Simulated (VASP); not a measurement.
# NbRu (R-3m) in VASP: further runs, part 2 of 3

VASP 6.6.1. Earlier steps stand in the parts before.

## (3) Single point, PBEsol

Input file INCAR:

```
SYSTEM = NbRu
PREC = Accurate ; ENCUT = 520
EDIFF = 1E-6 ; ISMEAR = 0
SIGMA = 0.15 ; LREAL = .FALSE.
LASPH = .TRUE. ; NELM = 80
ALGO = Fast ; ISIF = 2
LWAVE = .FALSE. ; LCHARG = .FALSE.
GGA = PS ; NBANDS = 20
```

Input file KPOINTS:

```
Automatic mesh
0
G
  16 16 16
  0 0 0
```

Input file POSCAR:

```
NbRu
1.0
    3.2717095035     -0.5033399236     -0.5033399236
   -0.5033399236      3.2717095035     -0.5033399236
   -0.5033399236     -0.5033399236      3.2717095035
Nb Ru
1 1
Direct
    0.0000000000      0.0000000000      0.0000000000
    0.5000000000      0.5000000000      0.5000000000
```

Potentials or basis: VASP PAW PBE potentials, release 64 (Nb_sv, Ru_pv).

Launch:

```bash
$ cat potpaw_PBE.64/Nb_sv/POTCAR potpaw_PBE.64/Ru_pv/POTCAR > POTCAR
$ mpirun -np 1 vasp_std > vasp.out
```

Wall time 7.6 min (1 thread of Intel Xeon Platinum 8375C at 2.90GHz (Ice Lake), shared host); peak memory 0.37 GiB.

Results (log left out):

```
Free energy            : -15.6791 eV
Pressure               : 73.6 GPa
Band gap on the k mesh : zero (an odd number of electrons rules out a gap without spin polarisation)
```

Stress tensor (GPa, compression positive):
```
73.62 87.68 87.68
87.68 73.62 87.68
87.68 87.68 73.62
```

Levels at points of the mesh, in eV from the Fermi level:
```
           k point  band 10  band 11  band 12  band 13  band 14  band 15  band 16  band 17
(0.00, 0.00, 0.00)    -7.17    -5.69    -3.01    -3.01     1.87     1.87     6.45     6.45
(0.50, 0.00, 0.00)    -3.60    -2.43    -2.27    -2.18    -0.73     0.14     0.43     2.23
(0.50, 0.50, 0.00)    -6.00    -5.43    -0.81    -0.77     0.94     1.96     3.89     4.87
(0.50, 0.50, 0.50)    -3.27    -3.27    -1.30    -1.30    -0.56     1.76     1.76     1.81
```

Caveat: atoms lie so close that the PAW spheres overlap strongly, which falsifies energies and pressures; the cell stands under pressure; the PAW data sets were made with another functional, which shifts forces and pressure a little.

## (4) Single point, PBEsol

Input file INCAR:

```
PREC = Accurate ; ENCUT = 520
EDIFF = 1E-6 ; ISMEAR = 0
SIGMA = 0.15 ; LREAL = False
LASPH = True ; NELM = 60
ALGO = Fast ; ISIF = 2
LWAVE = False ; LCHARG = True
GGA = PS ; LELF = True
LVHAR = True ; NBANDS = 20
```

Input file KPOINTS:

```
regular mesh
0
Gamma
  16 16 16
```

Input file POSCAR:

```
NbRu
1.0
    3.1931821223     -0.1680622170     -0.1680622170
   -0.1680622170      3.1931821223     -0.1680622170
   -0.1680622170     -0.1680622170      3.1931821223
Nb Ru
1 1
Direct
    0.0000000000      0.0000000000      0.0000000000
    0.5000000000      0.5000000000      0.5000000000
```

Potentials or basis: VASP PAW PBE potentials, release 64 (Nb_sv, Ru_pv).

Launch:

```bash
$ cat potpaw_PBE.64/Nb_sv/POTCAR potpaw_PBE.64/Ru_pv/POTCAR > POTCAR
$ mpirun -np 1 vasp_std > vasp.out
```

OUTCAR:

```text
PREC = Accurate
   ENCUT = 520
   EDIFF = 1E-6
   ISMEAR = 0
   LREAL = False
   LASPH = True
   NELM = 60
   ISIF = 2
   GGA = PS

 ion  position               nearest neighbor table
   1  0.000  0.000  0.000-   2 2.47   2 2.47   2 2.87   2 2.87   2 2.87   2 2.87   2 2.87   2 2.87

   2  0.500  0.500  0.500-   1 2.47   1 2.47   1 2.87   1 2.87   1 2.87   1 2.87   1 2.87   1 2.87

  LATTYP: Found a trigonal (rhomboedric) cell.
 ALAT       =     3.2020152847
 COS(alpha) =    -0.1019283747

  Lattice vectors:

 A1 = (   3.1931821223,  -0.1680622170,  -0.1680622170)
 A2 = (  -0.1680622170,   3.1931821223,  -0.1680622170)
 A3 = (  -0.1680622170,  -0.1680622170,   3.1931821223)

Analysis of symmetry for initial positions (statically):
=====================================================================
 Subroutine PRICEL returns:
 Original cell was already a primitive cell.

 Routine SETGRP: Setting up the symmetry group for a
 trigonal (rhombohedral) supercell.

 Subroutine GETGRP returns: Found 12 space group operations
 (whereof 12 operations were pure point group operations)
 out of a pool of 12 trial point group operations.
[... 160 lines left out ...]
  free energy    TOTEN  =       -21.11117905 eV

  energy without entropy =      -21.07252804  energy(sigma->0) =      -21.09185355

 E-fermi :  12.1382     XC(G=0): -13.2042

 val. band max:       12.1376765202   @ k =  -0.3750   0.5000   0.3125
 cond. band min:      12.1383523072   @ k =   0.5000   0.3125   0.3125
 fundamental gap:      0.0006757869
 Fermi energy:        12.1382039381

 k-point     1 :       0.0000    0.0000    0.0000
  band No.  band energies     occupation
      1     -43.3444      2.00000
      2     -31.0575      2.00000
      3     -30.7045      2.00000
      4     -30.7045      2.00000
      5     -19.3109      2.00000
      6     -19.2012      2.00000
[... 541 lines left out ...]
     19      20.3788      0.00000
     20      20.6365      0.00000

 [... further k-points ...]

------------------------ aborting loop because EDIFF is reached ----------------------------------------

  FORCE on cell =-STRESS in cart. coord.  units (eV):
  Direction    XX          YY          ZZ          XY          YZ          ZX
  --------------------------------------------------------------------------------------
  -------------------------------------------------------------------------------------
  Total       -0.9878375     -0.9878375     -0.9878375      2.0214344      2.0214344      2.0214344
  in kB      -49.0316938    -49.0316938    -49.0316938    100.3346789    100.3346789    100.3346789
  external PRESSURE =     -49.0316938 kB  Pullay stress =       0.0000000 kB

 VOLUME and BASIS-vectors are now :
 -----------------------------------------------------------------------------
  energy-cutoff  :      520.00
  volume of cell :       32.28
      direct lattice vectors                 reciprocal lattice vectors
     3.193182122 -0.168062217 -0.168062217     0.315009390  0.017500522  0.017500522
    -0.168062217  3.193182122 -0.168062217     0.017500522  0.315009390  0.017500522
    -0.168062217 -0.168062217  3.193182122     0.017500522  0.017500522  0.315009390

 POSITION                                       TOTAL-FORCE (eV/Angst)
 -----------------------------------------------------------------------------------
      0.00000      0.00000      0.00000         0.000000     -0.000000      0.000000
      1.42853      1.42853      1.42853        -0.000000      0.000000      0.000000
 -----------------------------------------------------------------------------------
    total drift:                                0.000000      0.000000     -0.000000

  FREE ENERGIE OF THE ION-ELECTRON SYSTEM (eV)
  ---------------------------------------------------
  free  energy   TOTEN  =       -21.1111790492 eV

  energy  without entropy=      -21.0725280432  energy(sigma->0) =      -21.09185355
```

stdout:

```text
POSCAR found type information on POSCAR NbRu
 POSCAR found :  2 types and       2 ions
 scaLAPACK will be used
 -----------------------------------------------------------------------------
|                                                                             |
|                                                                             |
[... 18 lines left out ...]
WARNING in EDDRMM: call to ZHEGV failed, returncode =   8  4     19
WARNING in EDDRMM: call to ZHEGV failed, returncode =   6  3     17
WARNING in EDDRMM: call to ZHEGV failed, returncode =   6  3     13
WARNING in EDDRMM: call to ZHEGV failed, returncode =   8  4      8
WARNING in EDDRMM: call to ZHEGV failed, returncode =   6  3      9
WARNING in EDDRMM: call to ZHEGV failed, returncode =   8  4     19
WARNING in EDDRMM: call to ZHEGV failed, returncode =   6  3     17
WARNING in EDDRMM: call to ZHEGV failed, returncode =   6  3     18
```

Wall time 3.2 min (1 thread of Intel Xeon Platinum 8375C at 2.90GHz (Ice Lake), shared host); peak memory 0.36 GiB.

Results:

```yaml
Free_energy: -21.1112 eV
Pressure: -4.9 GPa
Band_gap_on_the_k_mesh: zero (an odd number of electrons rules out a gap without spin polarisation)
```

Stress tensor (GPa, compression positive):
```
-4.90 10.03 10.03
10.03 -4.90 10.03
10.03 10.03 -4.90
```

Caveat: the cell stands under tension; the PAW data sets were made with another functional, which shifts forces and pressure a little.

## (5) Single point, PBEsol

Input file INCAR:

```
SYSTEM = NbRu
  ALGO = Fast
  EDIFF = 1E-6
  ENCUT = 520
  GGA = PS
  ISIF = 2
  ISMEAR = 0
  LASPH = .TRUE.
  LCHARG = .FALSE.
  LREAL = .FALSE.
  LWAVE = .FALSE.
  NBANDS = 20
  NELM = 60
  PREC = Accurate
  SIGMA = 0.15
```

Input file KPOINTS:

```
k-points
0
G
  16 16 16
  0 0 0
```

Input file POSCAR:

```
NbRu
1.0
    3.1960092970      0.1997505811      0.1997505811
    0.1997505811      3.1960092970      0.1997505811
    0.1997505811      0.1997505811      3.1960092970
Nb Ru
1 1
Direct
    0.0000000000      0.0000000000      0.0000000000
    0.5000000000      0.5000000000      0.5000000000
```

Launch:

```bash
$ cat potpaw_PBE.64/Nb_sv/POTCAR potpaw_PBE.64/Ru_pv/POTCAR > POTCAR
$ mpirun -np 1 vasp_std > vasp.out
```

It took 3.5 min on 1 thread of Intel Xeon Platinum 8375C at 2.90GHz (Ice Lake), shared host; peak memory 0.36 GiB.

The run converged. Its results:

```yaml
Free_energy: -21.1757 eV
Pressure: -5.4 GPa
Band_gap_on_the_k_mesh: zero (an odd number of electrons rules out a gap without spin polarisation)
```

Stress tensor (GPa, compression positive):
```
-5.43 -5.52 -5.52
-5.52 -5.43 -5.52
-5.52 -5.52 -5.43
```

Levels at points of the mesh, in eV from the Fermi level:
| k point | band 9 | band 10 | band 11 | band 12 | band 13 | band 14 | band 15 | band 16 | band 17 | band 18 |
| --- | --- | --- | --- | --- | --- | --- | --- | --- | --- | --- |
| (0.00, 0.00, 0.00) | -5.58 | -5.58 | -3.25 | -3.25 | -1.06 | 1.36 | 1.36 | 1.85 | 4.29 | 4.29 |
| (0.50, 0.00, 0.00) | -4.06 | -3.57 | -2.26 | -2.08 | -1.98 | -1.31 | -0.17 | 0.05 | 1.01 | 1.41 |
| (0.50, 0.50, 0.00) | -5.38 | -4.13 | -3.80 | -0.35 | 0.24 | 0.32 | 1.75 | 2.11 | 2.97 | 3.07 |
| (0.50, 0.50, 0.50) | -3.35 | -3.07 | -3.07 | -2.40 | -2.40 | -0.28 | -0.28 | 3.07 | 3.07 | 6.25 |

Caveat: the cell stands under tension; the PAW data sets were made with another functional, which shifts forces and pressure a little.

[end of part 2 of 3]
